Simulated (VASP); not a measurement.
# CdS (Hawleyite) (I-4m2) in VASP: single point with r2SCAN

Aim: the single point of CdS (Hawleyite) with r2SCAN.

All numbers are computed with VASP 6.6.1; they aren't measurements. Logs are shortened: lines on timing, memory, paths and dates and some standing lists are left out, and cuts for length are marked.

## 1. The cell of the first run

Symmetry: I-4m2, No. 119, tetragonal system. The conventional cell has a = 4.074 Å, b = 4.074 Å, c = 6.058 Å, α = 90.00°, β = 90.00°, γ = 90.00°. Cd (site symmetry -4m2) is surrounded by 4 S at 2.54 Å. S (site symmetry -4m2) is surrounded by 4 Cd at 2.54 Å.

## 2. Single point, r2SCAN (biaxial strain -0.02, free axes at [0.03033])

The input, POSCAR:

```
CdS
1.0
    0.0000000000      2.8808203672      3.0287623545
    2.8808203672      0.0000000000      3.0287623545
    2.8808203672      2.8808203672      0.0000000000
Cd S
1 1
Direct
    0.0000000000      0.0000000000      0.0000000000
    0.7500000000      0.7500000000      0.7500000000
```

The input, INCAR.step1:

```
  PREC = Accurate
  ENCUT = 520
  ISMEAR = 0
  SIGMA = 0.02
  LREAL = F
  LASPH = T
  NELM = 60
  NBANDS = 16
  GGA = PE
  ALGO = Normal
  EDIFF = 1E-4
  LWAVE = T
  LCHARG = F
```

The input, INCAR.step2:

```
  PREC = Accurate
  ENCUT = 520
  EDIFF = 1E-6
  ISMEAR = 0
  SIGMA = 0.02
  LREAL = F
  LASPH = T
  NELM = 60
  ALGO = Normal
  ISIF = 2
  LWAVE = F
  LCHARG = F
  METAGGA = R2SCAN
  LMIXTAU = T
  NBANDS = 16
  ISTART = 1
```

The input, KPOINTS:

```
regular mesh
0
Gamma
  6 6 6
```

Potentials or basis: VASP PAW PBE potentials, release 64 (Cd, S).

Launch:

```
$ cat potpaw_PBE.64/Cd/POTCAR potpaw_PBE.64/S/POTCAR > POTCAR
$ cp INCAR.step1 INCAR
$ mpirun -np 1 vasp_std > vasp.out
$ cp INCAR.step2 INCAR
$ mpirun -np 1 vasp_std > vasp.out
```

OUTCAR:

```text
PREC = Accurate
   ENCUT = 520
   EDIFF = 1E-6
   ISMEAR = 0
   LREAL = F
   LASPH = T
   NELM = 60
   ISIF = 2
   METAGGA = R2SCAN
   ISTART = 1

 ion  position               nearest neighbor table
   1  0.000  0.000  0.000-   2 2.54   2 2.54   2 2.54   2 2.54
   2  0.750  0.750  0.750-   1 2.54   1 2.54   1 2.54   1 2.54

  LATTYP: Found a body centered tetragonal cell.
 ALAT       =     4.0740952341
 C/A-ratio  =     1.4868392517

  Lattice vectors:

 A1 = (  -2.8808203672,   0.0000000000,   3.0287623545)
 A2 = (   2.8808203672,   0.0000000000,   3.0287623545)
 A3 = (   0.0000000000,   2.8808203672,  -3.0287623545)

Analysis of symmetry for initial positions (statically):
=====================================================================
 Subroutine PRICEL returns:
 Original cell was already a primitive cell.

 Routine SETGRP: Setting up the symmetry group for a
 body centered tetragonal supercell.

 Subroutine GETGRP returns: Found  8 space group operations
 (whereof  8 operations were pure point group operations)
 out of a pool of 16 trial point group operations.

The static configuration has the point symmetry D_2d.

Analysis of symmetry for dynamics (positions and initial velocities):
=====================================================================
 Subroutine PRICEL returns:
 Original cell was already a primitive cell.

 Routine SETGRP: Setting up the symmetry group for a
 body centered tetragonal supercell.

 Subroutine GETGRP returns: Found  8 space group operations
 (whereof  8 operations were pure point group operations)
 out of a pool of 16 trial point group operations.

The dynamic configuration has the point symmetry D_2d.

 Subroutine INISYM returns: Found  8 space group operations
 (whereof  8 operations are pure point group operations),
 and found     1 'primitive' translations

----------------------------------------------------------------------------------------

                                     Primitive cell

  volume of cell :      50.2722

  direct lattice vectors                    reciprocal lattice vectors
     0.000000000  2.880820367  3.028762354    -0.173561672  0.173561672  0.165083932
     2.880820367  0.000000000  3.028762354     0.173561672 -0.173561672  0.165083932
     2.880820367  2.880820367  0.000000000     0.173561672  0.173561672 -0.165083932

  length of vectors
     4.180015238  4.180015238  4.074095234     0.295804011  0.295804011  0.295804011
[... 75 lines left out ...]
   ISPIN  =      1    spin polarized calculation?
   LNONCOLLINEAR =      F non collinear calculations
   LSORBIT =      F    spin-orbit coupling
   LASPH  =      T    aspherical Exc in radial PAW
   ENCUT  =  520.0 eV  38.22 Ry    6.18 a.u.   7.77  7.77  7.58*2*pi/ulx,y,z
   NELM   =     60;   NELMIN=  2; NELMDL=  0     # of ELM steps
   EDIFF  = 0.1E-05   stopping-criterion for ELM
   LREAL  =      F    real-space projection
   EDIFFG = 0.1E-04   stopping-criterion for IOM
   NSW    =      0    number of steps for IOM
   IBRION =     -1    ionic relax: 0-MD 1-quasi-New 2-CG
   NFREE  =      0    steps in history (QN), initial steepest desc. (CG)
   ISIF   =      2    stress and relaxation
   ISYM   =      2    0-nonsym 1-usesym 2-fastsym
   POTIM  = 0.5000    time-step for ionic-motion
   TEBEG  =    0.0;   TEEND  =   0.0 temperature during run
   PSTRESS=    0.0 pullay stress
   NELECT =      18.0000    total number of electrons
   NUPDOWN=      -1.0000    fix difference up-down
   EMIN   =  10.00;   EMAX   =-10.00  energy-range for DOS
   EFERMI =   0.00;   METHOD = LEGACY
   ISMEAR =     0;   SIGMA  =   0.02  broadening in eV -4-tet -1-fermi 0-gaus
   EFERMI_NEDOS =   21; number of points for ismear=-14 and -15
   IALGO  =     38    algorithm
   IMIX   =      4    mixing-type and parameters
     AMIX     =   0.40;   BMIX     =  1.00
     AMIX_MAG =   1.60;   BMIX_MAG =  1.00
  volume/ion in A,a.u.               =      25.14       169.63
  Fermi-wavevector in a.u.,A,eV,Ry     =   1.162492  2.196791 18.386732  1.351387
  Thomas-Fermi vector in A             =   2.299052
   LORBIT       =      0    0 simple, 1 ext, 2 COOP (PROOUT), +10 PAW based schemes
   METAGGA = R2SCAN    functional components
   LHFCALC =     F    Hartree Fock is set to
   AEXX    =    0.0000 exact exchange contribution
   IVDW    =     0    specifies the selected vdW correction
   LEPSILON=     F    determine dielectric tensor
   LRPA    =     F    only Hartree local field effects (RPA)
 non-spin polarized calculation
 Gauss-broadening in eV      SIGMA  =   0.02
  energy-cutoff  :      520.00
  volume of cell :       50.27
 maximum number of plane-waves:      1379
   NGX = 15   NGY = 15   NGZ = 15

 number of electron      18.0000000 magnetization

 Free energy of the ion-electron system (eV)
  ---------------------------------------------------
  ext. energy  EPLUGINS =         0.00000000
  ---------------------------------------------------
  free energy    TOTEN  =       -29.67728244 eV

  energy without entropy =      -29.67728244  energy(sigma->0) =      -29.67728244

 E-fermi :   1.1501     XC(G=0):  -9.6700

 val. band max:        0.9902928722   @ k =   0.0000   0.0000   0.0000
 cond. band min:       2.4925773007   @ k =   0.0000   0.0000   0.0000
 fundamental gap:      1.5022844285
 Fermi energy:         1.1501024495

 k-point     1 :       0.0000    0.0000    0.0000
  band No.  band energies     occupation
      1     -11.8493      2.00000
      2      -7.0029      2.00000
      3      -6.9699      2.00000
      4      -6.9698      2.00000
      5      -6.4979      2.00000
      6      -6.4823      2.00000
[... 433 lines left out ...]
      3      -6.6884      2.00000
      4      -6.6265      2.00000
      5      -6.4240      2.00000
      6      -6.0411      2.00000
[... 8 lines left out ...]
     15      14.0954      0.00000
     16      15.3460      0.00000

 [... further k-points ...]
[... 5 lines left out ...]
  --------------------------------------------------------------------------------------
  -------------------------------------------------------------------------------------
  Total        0.3748654      0.3748654      0.0597706      0.0000000     -0.0000000     -0.0000000
  in kB       11.9469863     11.9469863      1.9048922      0.0000000     -0.0000000     -0.0000000
  external PRESSURE =       8.5996216 kB  Pullay stress =       0.0000000 kB

 VOLUME and BASIS-vectors are now :
 -----------------------------------------------------------------------------
  energy-cutoff  :      520.00
  volume of cell :       50.27
      direct lattice vectors                 reciprocal lattice vectors
     0.000000000  2.880820367  3.028762354    -0.173561672  0.173561672  0.165083932
     2.880820367  0.000000000  3.028762354     0.173561672 -0.173561672  0.165083932
     2.880820367  2.880820367  0.000000000     0.173561672  0.173561672 -0.165083932

 POSITION                                       TOTAL-FORCE (eV/Angst)
 -----------------------------------------------------------------------------------
      0.00000      0.00000      0.00000        -0.000000     -0.000000     -0.000000
      4.32123      4.32123      4.54314         0.000000      0.000000      0.000000
 -----------------------------------------------------------------------------------
    total drift:                                0.000055      0.000055      0.000059

  FREE ENERGIE OF THE ION-ELECTRON SYSTEM (eV)
  ---------------------------------------------------
  free  energy   TOTEN  =       -29.6772824376 eV

  energy  without entropy=      -29.6772824376  energy(sigma->0) =      -29.67728244
```

Run time: 70 s. Hardware: 1 thread of Intel Xeon Platinum 8488C (Sapphire Rapids), shared host; peak memory 0.19 GiB.

What came out:

```yaml
Free_energy: -29.6773 eV
Pressure: 0.9 GPa
Band_gap_on_the_k_mesh: 1.50 eV, direct
```

Levels at points of the mesh, in eV from the valence-band top:
```tsv
k point	band 5	band 6	band 7	band 8	band 9	band 10	band 11	band 12	band 13	band 14
(0.00, 0.00, 0.00)	-7.49	-7.47	-0.17	0.00	0.00	1.50	7.04	7.04	7.04	11.44
(0.50, 0.00, 0.00)	-7.43	-7.11	-4.43	-0.90	-0.69	3.38	7.26	7.64	7.83	11.45
(0.50, 0.50, 0.00)	-7.40	-7.11	-4.17	-1.79	-1.79	3.95	4.98	9.33	11.50	11.50
(0.50, 0.00, 0.50)	-7.39	-7.01	-3.86	-2.03	-1.94	3.75	4.55	9.85	11.02	11.61
```

Caveat: the PAW data sets were made with another functional, which shifts forces and pressure a little.
